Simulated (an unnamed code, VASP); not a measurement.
# Cross-check of RbCl between VASP and the unnamed code, part 2 of 2

Aim: how closely do two programs agree when they are given the same cell, functional and k mesh? The cell is taken from a series of runs on this material, whose earlier steps may have relaxed, scaled, displaced or heated it; both programs get it as it stands.

VASP 6.6.1 and the unnamed code.

So far. Step 2 (VASP: single point, HSE06, spin-orbit coupling): The run ends at a pressure of 0.87 GPa.

## 3. The unnamed code: single point, HSE06, spin-orbit coupling

Level of this step: the unnamed code beside VASP: Kohn-Sham DFT, plane waves, HSE06, spin-orbit coupling (unnamed code).

The unnamed code runs on its fully relativistic PAW (standard-fr) files.

The same cell, functional, mesh and smearing now go to the unnamed code, which takes its cutoff from its data sets.

input.yaml reads:

```yaml
crystal:
  lattice:
    - [0.0, 3.274, 3.274]
    - [3.274, 0.0, 3.274]
    - [3.274, 3.274, 0.0]
  atoms:
    - { symbol: Rb, position: [0.0, 0.0, 0.0] }
    - { symbol: Cl, position: [0.5, 0.5, 0.5] }
kpoints:
  mp_grid: { grid: [4, 4, 4] }
  band_path:
    path:
      - [0.0, 0.0, 0.0]
      - [0.5, 0.0, 0.5]
      - [0.625, 0.25, 0.625]
      - [0.375, 0.375, 0.75]
      - [0.5, 0.5, 0.5]
      - [0.5, 0.25, 0.75]
    npoints: 1
hamiltonian:
  xc: hse06
  pseudopotentials: { kind: paw_fr }
scf:
  occupations: { method: gaussian, width: 0.02 }
  n_extra_bands: 9
output:
  eigenvalues: true
  populations: true
magnetization:
  noncollinear: true
  spin_orbit: true
```

Started as:

```console
dft run input.yaml --threads 8 --pin off --max-ram 16384MiB --backend cpu --events-out ev --progress --plain --runs-dir out
```

Numbers of over 12 decimals in the logs are rounded to 6 here.

The log of the run:

```text
scf.n_extra_bands = 9 over 16 filled bands (N_el = 16.0): the run solves 25 bands
Engine: dft, aarch64-unknown-linux-gnu
Pseudopotentials: kind: paw_fr
Pseudopotential: Rb, paw_fr, valence charge 9, recommended cutoff 420 eV (normal), Rb.paw#standard-fr
Pseudopotential: Cl, paw_fr, valence charge 7, recommended cutoff 420 eV (normal), Cl.paw#standard-fr
Functional definition: HSE06
  parameter a = 0.25
  parameter omega = 0.11/bohr
  exchange = pbe_x - a*pbe_x_sr(omega) + a*exact_x_sr(omega)
  correlation = pbe_c
non-collinear run that drives no moment, with spin-orbit: no starting moment large enough to seed its density (crystal.atoms[].spin), no starting occupations that ask for one, no magnetisation constraint and no magnetic field, so the semilocal B_xc is pinned to zero
Crystal: 2 atoms, lattice volume = 70.189 Å³
Basis set: ecut = 420 eV, 1363 PW (Γ)
Bands: 25, of which v1, the nominal top of the filled ones, is band 16 counted from 1 (15 counted from 0)
Symmetry: 48 space group operations + 48 with time reversal
Magnetic group: BNS 225.117 (UNI 1619), of the structure as read, at distance tolerance 4.1e-5 Å
k-points: 8 of 64
Projection manifold: j_resolved (fully-relativistic pseudo-atomic orbitals)
Non-local potential: Rb, projectors of the file, l = 0: 3, l = 1: 4, l = 2: 4
Non-local potential: Cl, projectors of the file, l = 0: 2, l = 1: 4, l = 2: 4
PAW form: soft (Blöchl's): semilocal exchange-correlation on the pseudo side does not see the compensation charge
PAW frozen core: Rb, regenerated for the run's functional, and the local potential with it (the file was generated under x = pbe(κ = 0.804, μ = 0.219515), c = pbe(β = 0.066725))
PAW frozen core: Cl, regenerated for the run's functional, and the local potential with it (the file was generated under x = pbe(κ = 0.804, μ = 0.219515), c = pbe(β = 0.066725))
PAW one-centre angular grid: Rb, 110 points (default); XC on 64 Gauss nodes
PAW one-centre angular grid: Cl, 110 points (default); XC on 64 Gauss nodes
Initial density: superposition of atomic densities (chi_scale 0.1, normalization cell, long waves kept (reshape's long-wave potential 0.00 eV rms))
Initial wavefunctions: pseudopotential atomic-orbital guess
Functional: x = pbe(κ = 0.804, μ = 0.219515), c = pbe(β = 0.066725), warm-up for x = pbe(κ = 0.804, μ = 0.219515) + 0.25 (exact − pbe) at short range (hse, ω = 0.207870 Å⁻¹), c = pbe(β = 0.066725); HSE06 as pw.x's `hse` composes it (authors' and Libxc's form: `xc: wpbeh`)
SCF iter   1: F=—  HF=-4351.924850 eV  |F-HF|=—  |Δ(HF+E_count)|=         —  Δρ=3.73e-2  dr2=1.75e0  dr2_m=0.00e0 (ungated)  ethr=1.00e-1  |M|=0.00e0 ∫|m|=0.00e0 μB  |m|>n=0.0e0 m-floor=0.0e0 τ_xc=0.0e0  β_m=0.30  ⟨swp⟩=6.6  Hψ=734  notcnv=0
preconditioner: auto → none  [insulator: Δε(μ)=3.654 eV  Ē_g=13.892 eV  σ=0.020 eV  W_gap=1.00  n_scr=14 (ndim 8)  ℏωp=16.6 eV  f_vac=0.000  D(μ)=0.00/eV (n_scr^D=0)]
SCF iter   2: F=—  HF=-4351.343161 eV  |F-HF|=—  |Δ(HF+E_count)|=   5.82e-1  Δρ=1.45e-2  dr2=2.81e-1  dr2_m=0.00e0 (ungated)  ethr=1.10e-2  |M|=0.00e0 ∫|m|=0.00e0 μB  |m|>n=0.0e0 m-floor=0.0e0 τ_xc=0.0e0  β_m=0.38  ⟨swp⟩=5.4  Hψ=513  notcnv=0
iter 3 solved again at ethr=1.28e-4 eV; its pass at ethr=1.76e-3 eV (dr2=2.05e-2 eV) is discarded
SCF iter   3: F=—  HF=-4351.258118 eV  |F-HF|=—  |Δ(HF+E_count)|=   8.50e-2  Δρ=4.79e-3  dr2=2.04e-2  dr2_m=0.00e0 (ungated)  ethr=1.28e-4  |M|=0.00e0 ∫|m|=0.00e0 μB  |m|>n=0.0e0 m-floor=0.0e0 τ_xc=0.0e0  β_m=0.48  ⟨swp⟩=4.5  Hψ=1027  notcnv=0  defer=3
SCF iter   4: F=—  HF=-4351.266493 eV  |F-HF|=—  |Δ(HF+E_count)|=   8.37e-3  Δρ=1.97e-3  dr2=2.79e-3  dr2_m=0.00e0 (ungated)  ethr=1.28e-4  |M|=0.00e0 ∫|m|=0.00e0 μB  |m|>n=0.0e0 m-floor=0.0e0 τ_xc=0.0e0  β_m=0.62  ⟨swp⟩=3.8  Hψ=480  notcnv=0  defer=2
SCF iter   5: F=-4351.269584 eV  HF=-4351.269551 eV  |F-HF|=3.27e-5  |Δ(HF+E_count)|=   3.06e-3  Δρ=2.99e-4  dr2=4.70e-5  dr2_m=0.00e0 (ungated)  ethr=1.74e-5  |M|=0.00e0 ∫|m|=0.00e0 μB  |m|>n=0.0e0 m-floor=0.0e0 τ_xc=0.0e0  ⟨swp⟩=4.0  Hψ=525  notcnv=0  defer=4
SCF 1 stopped early in 5 iterations: F = -4351.269584 eV  dr2 = 4.70e-5
  greatest PAW one-centre occupation: 0.973 electrons in one spin orbital (limit 2), on the Rb atom at site 0 (counted from 0), in its partial waves of l = 0
Projection manifold: j_resolved (fully-relativistic pseudo-atomic orbitals)
Initial density: handed on by an earlier stage of this run
Initial wavefunctions: those handed on with the density
Functional: x = pbe(κ = 0.804, μ = 0.219515) + 0.25 (exact − pbe) at short range (hse, ω = 0.207870 Å⁻¹), c = pbe(β = 0.066725); HSE06 as pw.x's `hse` composes it (authors' and Libxc's form: `xc: wpbeh`)
Exchange kernel: α = 0.2500, screened, ω = 0.2079 Å⁻¹, Wigner–Seitz truncation, v(0) = 1040.7733 eV·Å³, q-mesh 4×4×4, nearest image of the exchange supercell L = 18.52 Å, pair-density grid 18×18×18, without the augmentation charges, whose exchange is taken in its separable form by FFT convolution over the k-point mesh (sized by the pseudopotential files, 27×27×27 at the most), smooth part of the exact exchange by density-matrix convolution
Frozen-core exchange: fock
SCF iter   1: F=—  HF=-4353.130640 eV  |F-HF|=—  |Δ(HF+E_count)|=         —  Δρ=2.30e-3  dr2=3.34e-3  dr2_m=0.00e0 (ungated)  ethr=2.94e-6  |M|=0.00e0 ∫|m|=0.00e0 μB  |m|>n=0.0e0 m-floor=0.0e0 τ_xc=0.0e0  β_m=0.30  ⟨swp⟩=8.5  Hψ=983  notcnv=0
preconditioner: auto → none  [insulator: Δε(μ)=6.298 eV  Ē_g=15.825 eV  σ=0.020 eV  W_gap=1.00  n_scr=14 (ndim 8)  ℏωp=16.6 eV  f_vac=0.091  D(μ)=0.00/eV (n_scr^D=0)]
SCF iter   2: F=—  HF=-4353.130155 eV  |F-HF|=—  |Δ(HF+E_count)|=   4.85e-4  Δρ=1.47e-3  dr2=1.24e-3  dr2_m=0.00e0 (ungated)  ethr=2.94e-6  |M|=0.00e0 ∫|m|=0.00e0 μB  |m|>n=0.0e0 m-floor=0.0e0 τ_xc=0.0e0  β_m=0.61  ⟨swp⟩=3.0  Hψ=460  notcnv=0
SCF iter   3: F=—  HF=-4353.129789 eV  |F-HF|=—  |Δ(HF+E_count)|=   3.66e-4  Δρ=1.12e-4  dr2=1.46e-4  dr2_m=0.00e0 (ungated)  ethr=2.94e-6  |M|=0.00e0 ∫|m|=0.00e0 μB  |m|>n=0.0e0 m-floor=0.0e0 τ_xc=0.0e0  β_m=0.63  ⟨swp⟩=3.0  Hψ=474  notcnv=0
SCF iter   4: F=—  HF=-4353.131340 eV  |F-HF|=—  |Δ(HF+E_count)|=   1.55e-3  Δρ=1.61e-4  dr2=2.00e-5  dr2_m=0.00e0 (ungated)  ethr=6.94e-8  |M|=0.00e0 ∫|m|=0.00e0 μB  |m|>n=0.0e0 m-floor=0.0e0 τ_xc=0.0e0  β_m=0.63  ⟨swp⟩=4.9  Hψ=579  notcnv=0
SCF iter   5: F=—  HF=-4353.131336 eV  |F-HF|=—  |Δ(HF+E_count)|=   3.89e-6  Δρ=2.57e-5  dr2=1.71e-6  dr2_m=0.00e0 (ungated)  ethr=6.94e-8  |M|=0.00e0 ∫|m|=0.00e0 μB  |m|>n=0.0e0 m-floor=0.0e0 τ_xc=0.0e0  β_m=0.81  ⟨swp⟩=3.0  Hψ=377  notcnv=0
SCF iter   6: F=-4353.131350 eV  HF=-4353.131351 eV  |F-HF|=3.11e-7  |Δ(HF+E_count)|=   1.49e-5  Δρ=1.93e-5  dr2=4.90e-7  dr2_m=0.00e0 (ungated)  ethr=1.77e-9  |M|=0.00e0 ∫|m|=0.00e0 μB  |m|>n=0.0e0 m-floor=0.0e0 τ_xc=0.0e0  ⟨swp⟩=4.8  Hψ=652  notcnv=0  defer=1
SCF 2 stopped early in 6 iterations: F = -4353.131350 eV  dr2 = 4.90e-7
hybrid outer 1: dexx = +1.692e-3 eV, tail = 2.84e-6 eV
Projection manifold: j_resolved (fully-relativistic pseudo-atomic orbitals)
Exchange kernel: α = 0.2500, screened, ω = 0.2079 Å⁻¹, Wigner–Seitz truncation, v(0) = 1040.7733 eV·Å³, q-mesh 4×4×4, nearest image of the exchange supercell L = 18.52 Å, pair-density grid 18×18×18, without the augmentation charges, whose exchange is taken in its separable form by FFT convolution over the k-point mesh (sized by the pseudopotential files, 27×27×27 at the most), smooth part of the exact exchange by density-matrix convolution
Frozen-core exchange: fock
SCF iter   1: F=—  HF=-4353.131343 eV  |F-HF|=—  |Δ(HF+E_count)|=         —  Δρ=1.44e-5  dr2=1.07e-7  dr2_m=0.00e0 (ungated)  ethr=8.87e-8  |M|=0.00e0 ∫|m|=0.00e0 μB  |m|>n=0.0e0 m-floor=0.0e0 τ_xc=0.0e0  β_m=0.30  ⟨swp⟩=6.2  Hψ=547  notcnv=0
preconditioner: auto → none  [insulator: Δε(μ)=6.301 eV  Ē_g=15.834 eV  σ=0.020 eV  W_gap=1.00  n_scr=14 (ndim 8)  ℏωp=16.6 eV  f_vac=0.106  D(μ)=0.00/eV (n_scr^D=0)]
SCF iter   2: F=-4353.131343 eV  HF=-4353.131343 eV  |F-HF|=1.32e-9  |Δ(HF+E_count)|=   5.48e-9  Δρ=7.41e-6  dr2=1.87e-8  dr2_m=0.00e0 (ungated)  ethr=5.58e-10  |M|=0.00e0 ∫|m|=0.00e0 μB  |m|>n=0.0e0 m-floor=0.0e0 τ_xc=0.0e0  ⟨swp⟩=3.0  Hψ=443  notcnv=0
SCF 3 converged in 2 iterations: F = -4353.131343 eV  dr2 = 1.87e-8
hybrid outer 2: dexx = +2.493e-8 eV, tail = 4.04e-8 eV, Δε = 1.40e-3 eV (about 1.99e-4 eV left of the loop's levels)
NSCF: frozen V_eff on 6 k-points
hybrid SCF converged: 2 outer / 8 inner (+5 warm-up), last move |dexx| = 2.49e-8 eV, tail = 4.04e-8 eV
Magnetization: |M| = 0.0000 μB,  M = (+0.0000, +0.0000, +0.0000) μB
Absolute magnetization: 0.0000 μB (∫|m|)
  site 0: m = (+0.0000, +0.0000, +0.0000) μB, |m| = 0.0000 μB  (R = 1.35 Å)
  site 1: m = (+0.0000, +0.0000, +0.0000) μB, |m| = 0.0000 μB  (R = 1.35 Å)
Free energy (F): -4353.131343 eV
Frozen-core exchange: fock
Harris-Foulkes:  -4353.131343 eV  (|F-HF|=1.32e-9)
Internal energy: -4353.131343 eV  (E = F + TS)
E sigma→0 (E₀):  -4353.131343 eV
Fermi energy:    3.317868 eV
--- Per-component energies (eV) ---
  E_band       = -127.814961
  E_kinetic    = 355.316320
  E_local      = -802.537782  (includes V_loc(G=0)·N_el)
  E_nonlocal   = 200.926030
  E_hartree    = 218.645093
  E_xc         = -191.979096
  E_vxc        = -207.989951  (∫ρ·V_xc dr)
  E_exx        = -35.410125  (= α·E_x^exact, valence–valence)
  E_paw        = -3291.276610  (= ΣΔE_a)
  E_vpaw       = -39.997327  (= ΣTr[D̂ρ^β])
  E_aug_tail   = 0.000089  (compensation charges beyond the density's cutoff)
  E_ewald      = -806.338818
  E_core_change = -0.476446  (= ΣΔE_core)
  E_smearing   = -0.000000  (= −TS)
  E_closure    = -0.000000  (closes the sum)
  Σ components = -4353.131343   (vs F -4353.131343, Δ=-9.09e-13)
--- Band table (eV; the first three rows and the last of 8) ---
  k-point 0: bands = [... 12 lower, 0.1674, 0.1674, 0.1674, 0.1674, 6.4683, 6.4683, 9.5308, 9.5308, ... 5 higher]
  k-point 1: bands = [... 12 lower, -0.1007, -0.1007, -0.0255, -0.0255, 7.7691, 7.7691, 9.2649, 9.2649, ... 5 higher]
  k-point 2: bands = [... 12 lower, -0.2799, -0.2799, -0.2062, -0.2062, 9.2130, 9.2130, 9.5492, 9.5492, ... 5 higher]
  k-point 7: bands = [... 12 lower, -0.1289, -0.1289, -0.1093, -0.1093, 9.1538, 9.1538, 9.1589, 9.1589, ... 5 higher]
--- Löwdin populations: 2 sites ---
  site symbol       q [e]
     0     Rb      8.2077
     1     Cl      7.7400
  spilling = 0.003270 (of n_electrons = 16.000000)
```

Run time: 36 s. Hardware: 8 threads of Arm Neoverse N1, shared host; peak memory 1.4 GiB.

## 4. Comparison

Known differences besides the potentials themselves: spin-orbit coupling enters by fully relativistic files in the unnamed code and inside the spheres in VASP; exact exchange at q = 0 is treated differently, which shows on coarse meshes; VASP keeps PBE cores, the unnamed code makes them for the functional; the cutoff is 420 eV in the unnamed code and 400 eV in VASP; VASP takes a coarser grid for exact exchange (PRECFOCK = Fast). Total energies have different zeros and are not compared.

Compared:

| quantity | unnamed code | VASP | difference |
| --- | --- | --- | --- |
| gap on the k mesh (eV) | 6.301 | 6.297 | +0.004 |

A gap on the mesh is an upper bound, since the band edges may lie between its points.

## 5. Outcome

```yaml
difference_in_gap_on_the_k_mesh_single_point_hse06_spin_orbit_coupling: 0.0038 eV
```

**Reading.** The difference in gap on the k mesh is 0.0038 eV (single point, HSE06, spin-orbit coupling), within the 0.08 eV picked in this series as the mark of a large difference. Such differences can come from data sets, numerical settings and the points named under the comparisons, not from the functional's error against experiment.

[Lines on the potential files, build, host, timing and source positions are cut from VASP's logs without a mark.]

[Logs are printed without paths, hosts, clocks, repeated set-up lines and the standing remarks that a program may print on its own settings, such as how far it seeks lower states.]

[Hosts, paths, dates, database ids (printed as entryN), source tags and the programs' standing remarks are cut or masked in the printed files.]

[VASP runs that did not converge can be left out without a line of their own.]
